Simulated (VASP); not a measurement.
# YTe (Fm-3m) in VASP: a series of runs, part 2 of 2

VASP 6.6.1. The steps go on from the part before.

**4. Single point, r2SCAN (26.64 Å³/atom)**

This run uses another cell than the first one, of 26.64 Å³/atom.

POSCAR reads:

```
YTe
1.0
    0.0000000000      2.9867551236      2.9867551236
    2.9867551236      0.0000000000      2.9867551236
    2.9867551236      2.9867551236      0.0000000000
Y Te
1 1
Direct
    0.5000000000      0.5000000000      0.5000000000
    0.0000000000      0.0000000000      0.0000000000
```

INCAR.step1 reads:

```
  PREC = Accurate
  ENCUT = 520
  ISMEAR = 0
  SIGMA = 0.1
  LREAL = False
  LASPH = True
  NELM = 80
  NBANDS = 16
  GGA = PE
  ALGO = Normal
  EDIFF = 1E-4
  LWAVE = True
  LCHARG = False
```

INCAR.step2 reads:

```
  PREC = Accurate
  ENCUT = 520
  EDIFF = 1E-6
  ISMEAR = 0
  SIGMA = 0.1
  LREAL = False
  LASPH = True
  NELM = 80
  ALGO = Normal
  ISIF = 2
  LWAVE = False
  LCHARG = False
  METAGGA = R2SCAN
  LMIXTAU = True
  NBANDS = 16
  ISTART = 1
```

KPOINTS reads:

```
regular mesh
0
Gamma
  12 12 12
```

Potentials or basis: VASP PAW PBE potentials, release 64 (Y_sv, Te).

Command:

```sh
$ cat potpaw_PBE.64/Y_sv/POTCAR potpaw_PBE.64/Te/POTCAR > POTCAR
$ cp INCAR.step1 INCAR
$ mpirun -np 1 vasp_std > vasp.out
$ cp INCAR.step2 INCAR
$ mpirun -np 1 vasp_std > vasp.out
```

OUTCAR:

```text
PREC = Accurate
   ENCUT = 520
   EDIFF = 1E-6
   ISMEAR = 0
   LREAL = False
   LASPH = True
   NELM = 80
   ISIF = 2
   METAGGA = R2SCAN
   ISTART = 1

 ion  position               nearest neighbor table
   1  0.500  0.500  0.500-   2 2.99   2 2.99   2 2.99   2 2.99   2 2.99   2 2.99
   2  0.000  0.000  0.000-   1 2.99   1 2.99   1 2.99   1 2.99   1 2.99   1 2.99

  LATTYP: Found a face centered cubic cell.
 ALAT       =     5.9735102472

  Lattice vectors:

 A1 = (   0.0000000000,   2.9867551236,   2.9867551236)
 A2 = (   2.9867551236,   0.0000000000,   2.9867551236)
 A3 = (   2.9867551236,   2.9867551236,   0.0000000000)

Analysis of symmetry for initial positions (statically):
=====================================================================
 Subroutine PRICEL returns:
 Original cell was already a primitive cell.

 Routine SETGRP: Setting up the symmetry group for a
 face centered cubic supercell.

 Subroutine GETGRP returns: Found 48 space group operations
 (whereof 48 operations were pure point group operations)
 out of a pool of 48 trial point group operations.

[... 156 lines left out ...]
  ext. energy  EPLUGINS =         0.00000000
  ---------------------------------------------------
  free energy    TOTEN  =       -48.64452183 eV

  energy without entropy =      -48.64174832  energy(sigma->0) =      -48.64313508

 E-fermi :   7.7938     XC(G=0): -10.6818

 val. band max:        7.7895928918   @ k =  -0.0833   0.0833   0.0000
 cond. band min:       7.8487691355   @ k =   0.1667   0.0000   0.0000
 fundamental gap:      0.0591762437
 Fermi energy:         7.7937843496

 k-point     1 :       0.0000    0.0000    0.0000
  band No.  band energies     occupation
      1     -37.5632      2.00000
      2     -16.9264      2.00000
      3     -16.9264      2.00000
      4     -16.9264      2.00000
      5      -6.4541      2.00000
      6       5.2363      2.00000
[... 433 lines left out ...]
      3     -16.9657      2.00000
      4     -16.9392      2.00000
      5      -5.1405      2.00000
      6       1.1173      2.00000
[... 8 lines left out ...]
     15      14.4544      0.00000
     16      14.8695      0.00000

 [... further k-points ...]
[... 5 lines left out ...]
  --------------------------------------------------------------------------------------
  -------------------------------------------------------------------------------------
  Total        2.5469639      2.5469639      2.5469639      0.0000000      0.0000000      0.0000000
  in kB       76.5780900     76.5780900     76.5780900      0.0000000      0.0000000      0.0000000
  external PRESSURE =      76.5780900 kB  Pullay stress =       0.0000000 kB

 VOLUME and BASIS-vectors are now :
 -----------------------------------------------------------------------------
  energy-cutoff  :      520.00
  volume of cell :       53.29
      direct lattice vectors                 reciprocal lattice vectors
     0.000000000  2.986755124  2.986755124    -0.167405756  0.167405756  0.167405756
     2.986755124  0.000000000  2.986755124     0.167405756 -0.167405756  0.167405756
     2.986755124  2.986755124  0.000000000     0.167405756  0.167405756 -0.167405756

 POSITION                                       TOTAL-FORCE (eV/Angst)
 -----------------------------------------------------------------------------------
      2.98676      2.98676      2.98676        -0.000000     -0.000000     -0.000000
      0.00000      0.00000      0.00000         0.000000      0.000000      0.000000
 -----------------------------------------------------------------------------------
    total drift:                                0.000000     -0.000000      0.000000

  FREE ENERGIE OF THE ION-ELECTRON SYSTEM (eV)
  ---------------------------------------------------
  free  energy   TOTEN  =       -48.6445218329 eV

  energy  without entropy=      -48.6417483247  energy(sigma->0) =      -48.64313508
```

OUTCAR.step1:

```text
PREC = Accurate
   ENCUT = 520
   ISMEAR = 0
   LREAL = False
   LASPH = True
[... 677 lines left out ...]
      2.98676      2.98676      2.98676         0.000000      0.000000      0.000000
      0.00000      0.00000      0.00000        -0.000000     -0.000000     -0.000000
 -----------------------------------------------------------------------------------
    total drift:                               -0.000000     -0.000000      0.000000

  FREE ENERGIE OF THE ION-ELECTRON SYSTEM (eV)
  ---------------------------------------------------
  free  energy   TOTEN  =       -12.1021329600 eV

  energy  without entropy=      -12.0991552052  energy(sigma->0) =      -12.10064408
```

Wall time 74 s (1 thread of Intel Xeon 6975P-C (Granite Rapids), shared host); peak memory 0.24 GiB.

What came out:

```
Free energy            : -48.6445 eV
Pressure               : 7.7 GPa
Band gap on the k mesh : zero (an odd number of electrons rules out a gap without spin polarisation)
```

Levels at points of the mesh, in eV from the Fermi level:
```csv
k point,band 5,band 6,band 7,band 8,band 9,band 10,band 11,band 12,band 13,band 14
"(0.00, 0.00, 0.00)",-14.25,-2.56,-2.56,-2.56,-0.35,-0.35,-0.35,0.33,0.33,2.47
"(0.50, 0.00, 0.00)",-12.87,-7.05,-4.74,-4.74,1.78,1.99,1.99,2.24,4.84,4.84
"(0.50, 0.50, 0.00)",-13.29,-5.76,-3.81,-3.81,-2.18,1.37,2.01,2.88,2.88,3.96
```

Caveat: the cell stands under pressure; the PAW data sets were made with another functional, which shifts forces and pressure a little; spin-orbit coupling is left out, which moves the levels of the heavy elements.

**5. Single point, r2SCAN (27.52 Å³/atom)**

This run uses another cell than the first one, of 27.52 Å³/atom.

POSCAR reads:

```
YTe
1.0
    0.0000000000      3.0192223968      3.0192223968
    3.0192223968      0.0000000000      3.0192223968
    3.0192223968      3.0192223968      0.0000000000
Y Te
1 1
Direct
    0.5000000000      0.5000000000      0.5000000000
    0.0000000000      0.0000000000      0.0000000000
```

INCAR.step1 reads:

```
SYSTEM = YTe
PREC = Accurate ; ENCUT = 520
ISMEAR = 0 ; SIGMA = 0.1
LREAL = .FALSE. ; LASPH = .TRUE.
NELM = 80 ; NBANDS = 16
GGA = PE ; ALGO = Normal
EDIFF = 1E-4 ; LWAVE = .TRUE.
LCHARG = .FALSE.
```

INCAR.step2 reads:

```
SYSTEM = YTe
PREC = Accurate ; ENCUT = 520
EDIFF = 1E-7 ; ISMEAR = 0
SIGMA = 0.1 ; LREAL = .FALSE.
LASPH = .TRUE. ; NELM = 80
ALGO = Normal ; ISIF = 2
LWAVE = .FALSE. ; LCHARG = .TRUE.
METAGGA = R2SCAN ; LMIXTAU = .TRUE.
LELF = .TRUE. ; LVHAR = .TRUE.
NBANDS = 16 ; ISTART = 1
```

KPOINTS reads:

```
regular mesh
0
G
  12 12 12
  0 0 0
```

Command:

```sh
$ cat potpaw_PBE.64/Y_sv/POTCAR potpaw_PBE.64/Te/POTCAR > POTCAR
$ cp INCAR.step1 INCAR
$ mpirun -np 1 vasp_std > vasp.out
$ cp INCAR.step2 INCAR
$ mpirun -np 1 vasp_std > vasp.out
```

It took 93 s on 1 thread of Intel Xeon 6975P-C (Granite Rapids), shared host; peak memory 0.24 GiB.

It converged, with:

| Quantity | Value |
| --- | --- |
| Free energy | -48.7120 eV |
| Pressure | 4.7 GPa |
| Band gap on the k mesh | zero (an odd number of electrons rules out a gap without spin polarisation) |

Levels at points of the mesh, in eV from the Fermi level:
| k point | band 5 | band 6 | band 7 | band 8 | band 9 | band 10 | band 11 | band 12 | band 13 | band 14 |
| --- | --- | --- | --- | --- | --- | --- | --- | --- | --- | --- |
| (0.00, 0.00, 0.00) | -14.13 | -2.61 | -2.61 | -2.61 | -0.33 | -0.33 | -0.33 | 0.32 | 0.32 | 2.19 |
| (0.50, 0.00, 0.00) | -12.86 | -6.93 | -4.68 | -4.68 | 1.72 | 1.92 | 1.92 | 2.13 | 4.72 | 4.72 |
| (0.50, 0.50, 0.00) | -13.22 | -5.72 | -3.82 | -3.82 | -2.08 | 1.31 | 1.85 | 2.75 | 2.75 | 3.71 |

Caveat: the cell stands under pressure; the PAW data sets were made with another functional, which shifts forces and pressure a little; spin-orbit coupling is left out, which moves the levels of the heavy elements.

**6. Summary**

```csv
cell,k mesh,gap on the mesh (eV),pressure (GPa)
"a = 4.299 Å, angles 60.0°, 2 atoms",6 × 6 × 6,none,3.0
"a = 4.177 Å, angles 60.0°, 2 atoms",12 × 12 × 12,none,11.1
"a = 4.224 Å, angles 60.0°, 2 atoms",12 × 12 × 12,none,7.7
"a = 4.270 Å, angles 60.0°, 2 atoms",12 × 12 × 12,none,4.7
```

Alike in all rows: task single point; level r2SCAN; potentials or basis VASP PAW PBE potentials, release 64 (Y_sv, Te); no spin polarisation; cutoff (eV) 520; smearing gaussian 0.1 eV.

Caveats: the cell stands under pressure; the PAW data sets were made with another functional, which shifts forces and pressure a little; spin-orbit coupling is left out, which moves the levels of the heavy elements.

Total energies depend on the potentials used, so only differences within one code and one set of settings carry meaning.
